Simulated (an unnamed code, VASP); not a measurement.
**SrC2: VASP beside the unnamed code**

Wanted: the spread between two codes on one cell, functional and k mesh. The structure shown is frame 60 of the unnamed code's trajectory.

Program: the unnamed code. Level of theory: plane waves, with VASP 6.6.1 beside it; r2SCAN. Results are calculated unless marked as measured.

## 1. The starting structure

The cell holds 24 atoms: 8 Sr and 16 C. Cell: a = 7.045 Å, b = 8.888 Å, c = 8.888 Å, α = 60.4°, β = 75.2°, γ = 75.2°. It derives from SrC2. As first built, before any earlier steps moved the atoms or strained the cell (in the runner's words): kind md; temperature_k 600.

## 2. The unnamed code: dynamics, r2SCAN

The unnamed code runs on its default PAW (the set named soft_2) files.

One frame of this run of dynamics is then solved in both programs, so the motion causes no difference.

Contents of input.yaml:

```yaml
crystal:
  lattice:
    - [-7.0455, 0.0, 0.0]
    - [-2.2746643701, -4.4681, 7.3391832627]
    - [-2.2746643701, 4.4681, 7.3391832627]
  atoms:
    - { symbol: Sr, position: [0.0, 0.46665, 0.28335] }
    - { symbol: Sr, position: [0.0, 0.96665, 0.78335] }
    - { symbol: Sr, position: [0.5, 0.21665, 0.53335] }
    - { symbol: Sr, position: [0.5, 0.71665, 0.03335] }
    - { symbol: Sr, position: [0.0, 0.53335, 0.71665] }
    - { symbol: Sr, position: [0.0, 0.03335, 0.21665] }
    - { symbol: Sr, position: [0.5, 0.28335, 0.96665] }
    - { symbol: Sr, position: [0.5, 0.78335, 0.46665] }
    - { symbol: C, position: [0.222, 0.613, 0.948] }
    - { symbol: C, position: [0.222, 0.113, 0.448] }
    - { symbol: C, position: [0.722, 0.363, 0.198] }
    - { symbol: C, position: [0.722, 0.863, 0.698] }
    - { symbol: C, position: [0.778, 0.802, 0.137] }
    - { symbol: C, position: [0.778, 0.302, 0.637] }
    - { symbol: C, position: [0.278, 0.552, 0.387] }
    - { symbol: C, position: [0.278, 0.052, 0.887] }
    - { symbol: C, position: [0.778, 0.387, 0.052] }
    - { symbol: C, position: [0.778, 0.887, 0.552] }
    - { symbol: C, position: [0.278, 0.137, 0.302] }
    - { symbol: C, position: [0.278, 0.637, 0.802] }
    - { symbol: C, position: [0.222, 0.198, 0.863] }
    - { symbol: C, position: [0.222, 0.698, 0.363] }
    - { symbol: C, position: [0.722, 0.948, 0.113] }
    - { symbol: C, position: [0.722, 0.448, 0.613] }
kpoints:
  mp_grid: { grid: [2, 2, 2] }
scf:
  occupations: { method: fermi_dirac, width: 0.05 }
  n_extra_bands: 25
hamiltonian:
  xc: r2scan
  pseudopotentials: { kind: paw }
output:
  forces: true
md:
  timestep: 1.0
  n_steps: 60
  ensemble: nvt_langevin
  temperature: 600
  seed: 20
```

Run with:

```sh
$ dft run input.yaml --threads 4 --pin off --max-ram 10240MiB --backend cpu --events-out ev --progress --plain --runs-dir out
```

Numbers of over 12 decimals in the logs are rounded to 6 here.

Log:

```text
Warning: md: disabling space-group detection — thermal motion breaks the input geometry's symmetry, so no spatial operation reduces the k-mesh or symmetrises the density; time reversal is kept, so that k and −k are solved as one point where they differ and the mesh holds both, and exact exchange and, on two spinor components, a DFT+U term hold to it where the run has them: on two components no moment then forms, and  [...]
scf.n_extra_bands = 25 over 72 filled bands (N_el = 144.0): the run solves 97 bands
Engine: dft, x86_64-unknown-linux-gnu
Pseudopotentials: kind: paw
Pseudopotential: Sr, paw, valence charge 10, recommended cutoff 500 eV (meta_gga), Sr.paw
Pseudopotential: C, paw, valence charge 4, recommended cutoff 500 eV (meta_gga), C.paw
Functional definition: r2SCAN
  parameter k0 = 0.174
  parameter k1 = 0.065
  parameter a1 = 4.9479
  exchange = r2scan_x(k0 = k0, k1 = k1, a1 = a1)
  correlation = r2scan_c
Crystal: 24 atoms, lattice volume = 462.075 Å³
Basis set: ecut = 500 eV, 11711 PW (Γ), exchange–correlation on 216×288×288 points (64 copies of the dense FFT grid, shifted against one another)
Bands: 97, of which v1, the nominal top of the filled ones, is band 72 counted from 1 (71 counted from 0)
Symmetry: 1 space group operations
k-points: 8
Non-local potential: Sr, projectors of the file, l = 0: 3, l = 1: 2, l = 2: 2
Non-local potential: C, projectors of the file, l = 0: 2, l = 1: 2, l = 2: 1
PAW form: soft (Blöchl's): semilocal exchange-correlation on the pseudo side does not see the compensation charge
PAW frozen core: Sr, regenerated for the run's functional (the file was generated under x = pbe(κ = 0.804, μ = 0.219515), c = pbe(β = 0.066725))
PAW frozen core: C, regenerated for the run's functional (the file was generated under x = pbe(κ = 0.804, μ = 0.219515), c = pbe(β = 0.066725))
PAW one-centre angular grid: Sr, 302 points (default); XC on 160 Gauss nodes
PAW one-centre angular grid: C, 302 points (default); XC on 239 of its mesh's 2573 points in the sphere
Initial density: superposition of atomic densities (neutral atoms: chi_scale 0, normalization atom), corrected by the library's trained network
Initial wavefunctions: pseudopotential atomic-orbital guess
Functional: x = r2scan, c = r2scan; τ floored in thin density (d = 2e-4 eV/Å³)
SCF iter   1: F=—  HF=-32468.837075 eV  |F-HF|=—  |Δ(HF+E_count)|=         —  Δρ=4.63e-3  dr2=5.90e-2  dr2_τ=3.69e0  ethr=1.77e-3  ⟨swp⟩=9.5  Hψ=4546  notcnv=0  defer=39
preconditioner: auto → Resta (q_TF=auto, 2.246 Å⁻¹)  ε∞=2.9  [insulator: Δε(μ)=2.878 eV  Ē_g=14.298 eV  σ=0.050 eV  W_gap=1.00  n_scr=90 (ndim 8)  ℏωp=19.5 eV  f_vac=0.000  D(μ)=0.00/eV (n_scr^D=0)  ε∞_Penn≈2.9]
SCF iter   2: F=—  HF=-32468.991491 eV  |F-HF|=—  |Δ(HF+E_count)|=   1.54e-1  Δρ=3.23e-3  dr2=2.25e-2  dr2_τ=1.79e-3  ethr=4.10e-5  ⟨swp⟩=2.8  Hψ=1543  notcnv=0  defer=151
SCF iter   3: F=—  HF=-32468.961825 eV  |F-HF|=—  |Δ(HF+E_count)|=   2.97e-2  Δρ=6.58e-4  dr2=2.31e-3  dr2_τ=6.11e-4  ethr=1.56e-5  ⟨swp⟩=2.6  Hψ=1147  notcnv=0  defer=151
SCF iter   4: F=—  HF=-32468.961414 eV  |F-HF|=—  |Δ(HF+E_count)|=   4.12e-4  Δρ=2.69e-4  dr2=1.35e-4  dr2_τ=1.48e-5  ethr=1.60e-6  ⟨swp⟩=2.0  Hψ=944  notcnv=0  defer=151
SCF iter   5: F=—  HF=-32468.961380 eV  |F-HF|=—  |Δ(HF+E_count)|=   3.40e-5  Δρ=5.22e-5  dr2=8.65e-6  dr2_τ=9.24e-7  ethr=9.36e-8  ⟨swp⟩=2.8  Hψ=1136  notcnv=0  defer=151
SCF iter   6: F=—  HF=-32468.960876 eV  |F-HF|=—  |Δ(HF+E_count)|=   5.03e-4  Δρ=1.48e-5  dr2=1.15e-6  dr2_τ=1.44e-7  ethr=6.01e-9  ⟨swp⟩=2.8  Hψ=1193  notcnv=0  defer=151
SCF iter   7: F=—  HF=-32468.960876 eV  |F-HF|=—  |Δ(HF+E_count)|=   1.11e-7  Δρ=7.66e-6  dr2=3.45e-7  dr2_τ=3.45e-8  ethr=7.97e-10  ⟨swp⟩=2.0  Hψ=945  notcnv=0  defer=151
SCF iter   8: F=-32468.960876 eV  HF=-32468.960876 eV  |F-HF|=9.66e-9  |Δ(HF+E_count)|=   2.07e-8  Δρ=2.05e-6  dr2=1.53e-8  dr2_τ=1.98e-9  ethr=1.67e-11  ⟨swp⟩=4.0  Hψ=3127  notcnv=0
SCF 1 converged in 8 iterations: F = -32468.960876 eV  dr2 = 1.53e-8
  greatest PAW one-centre occupation: 0.988 electrons in one spin orbital (limit 2), on the Sr atom at site 0 (counted from 0), in its partial waves of l = 0
md step     0: t =     0.00 fs  T =     0.0 K  F+E_penalty+E_count = -32468.96087622 eV  E_kin = 0.000000 eV  (8 SCF iters)
[...]
md step    56: t =    56.00 fs  T =   616.0 K  F+E_penalty+E_count = -32470.13406906 eV  E_kin = 1.910976 eV  (6 SCF iters)
[...]
md step    57: t =    57.00 fs  T =   636.2 K  F+E_penalty+E_count = -32470.20310975 eV  E_kin = 1.973560 eV  (6 SCF iters)
[...]
md step    58: t =    58.00 fs  T =   594.3 K  F+E_penalty+E_count = -32470.00792193 eV  E_kin = 1.843776 eV  (6 SCF iters)
[...]
md step    59: t =    59.00 fs  T =   485.2 K  F+E_penalty+E_count = -32469.64424037 eV  E_kin = 1.505111 eV  (6 SCF iters)
[...]
md step    60: t =    60.00 fs  T =   382.3 K  F+E_penalty+E_count = -32469.27270421 eV  E_kin = 1.186092 eV  (8 SCF iters)
SCF converged after 8 iterations
the last check of whether an eigenvalue changes by more than its tolerance under the output density was not made (final_scf_spared)
Free energy (F): -32469.272704 eV
Harris-Foulkes:  -32469.272704 eV  (|F-HF|=1.44e-9)
Internal energy: -32469.272704 eV  (E = F + TS)
E sigma→0 (E₀):  -32469.272704 eV
Fermi energy:    5.504157 eV
--- Per-component energies (eV) ---
  E_band       = -984.485380
  E_kinetic    = 3322.850461
  E_local      = -7208.940949  (includes V_loc(G=0)·N_el)
  E_nonlocal   = 2050.234888
  E_hartree    = 1793.791190
  E_xc         = -2048.339692
  E_vxc        = -2441.483527  (∫ρ·V_xc dr)
  E_paw        = -23328.975059  (= ΣΔE_a)
  E_vpaw       = -426.952883  (= ΣTr[D̂ρ^β])
  E_aug_tail   = 0.000050  (compensation charges beyond the density's cutoff)
  E_vtau       = 132.223396  (kinetic-family band-sum trace: ∫τ·v_τ [+ j·A + Jᵃ·Aᵃ] dr)
  E_ewald      = -7048.328920
  E_core_change = -1.564672  (= ΣΔE_core)
  E_smearing   = -0.000000  (= −TS)
  E_closure    = -0.000000  (closes the sum)
  Σ components = -32469.272704   (vs F -32469.272704, Δ=0.00e0)
--- Forces (eV/Å), atoms counted from 1 ---
  atom   1  Sr     0.40243573     0.07391386    -0.14273685
  atom   2  Sr    -0.17534923    -0.08155521    -0.37935531
  atom   3  Sr     0.11031607     0.24299633     0.04157591
  atom   4  Sr    -0.29907819    -0.02082730    -0.12301852
  atom   5  Sr    -0.38622802    -0.58506152    -0.34426876
  atom   6  Sr    -0.04936436    -0.34157767     0.47054767
  atom   7  Sr     0.50838007     0.08896133    -0.40574392
  atom   8  Sr     0.24752136     0.02580121     0.31040136
  atom   9  C     -0.36932237    -3.27613972     0.01644525
  atom  10  C     -0.33784776    -2.87842993    -3.39654867
  atom  11  C     -0.08774983    -3.00305215    -2.07396447
  atom  12  C     -1.02752920    -3.55853903    -1.45494135
  atom  13  C      0.15711701    -2.81461837     1.52058310
  atom  14  C     -0.14336988    -4.24880501     1.60389086
  atom  15  C      0.33236660    -3.79721001     1.06578963
  atom  16  C      0.90753153    -3.07875713     3.08732067
  atom  17  C      0.14748338     3.61176133     2.61810819
  atom  18  C      1.25186806     3.61942955     1.50221815
  atom  19  C      0.15515756     3.03641705     3.16601831
  atom  20  C      0.49896383     3.02540584    -0.15015572
  atom  21  C     -0.76587215     2.75564896    -3.13639534
  atom  22  C     -0.81198188     4.11679872    -1.56642476
  atom  23  C     -0.23240058     3.32661260    -1.00109771
  atom  24  C     -0.03304766     3.76085602    -1.22821710
  max |Σ_I F_I| component: 3.06e-5 eV/Å
--- MD trajectory: 60 steps, t = 0.0 → 60.0 fs ---
  final state: T = 382.3 K   F+E_penalty+E_count = -32469.27270421 eV   E_kin = 1.186092 eV
```

It took 7.6 min on 4 threads of Intel Xeon Platinum 8581C at 2.10GHz (Emerald Rapids), shared host; peak memory 2.7 GiB.

In the SCF lines HF is the Harris–Foulkes energy and dr2 the Hartree energy of the density residual, in eV; the loop may stop once dr2 is under the threshold and the program's other checks hold. Hψ counts applications of the Hamiltonian.

[end of part 1 of 2]

[Lines on the potential files, build, host, timing and source positions are cut from VASP's logs without a mark.]

[Logs are printed without paths, hosts, clocks, repeated set-up lines and the standing remarks that a program may print on its own settings, such as how far it seeks lower states.]

[Hosts, paths, dates, database ids (printed as entryN), source tags and the programs' standing remarks are cut or masked in the printed files.]

[VASP runs that did not converge can be left out without a line of their own.]
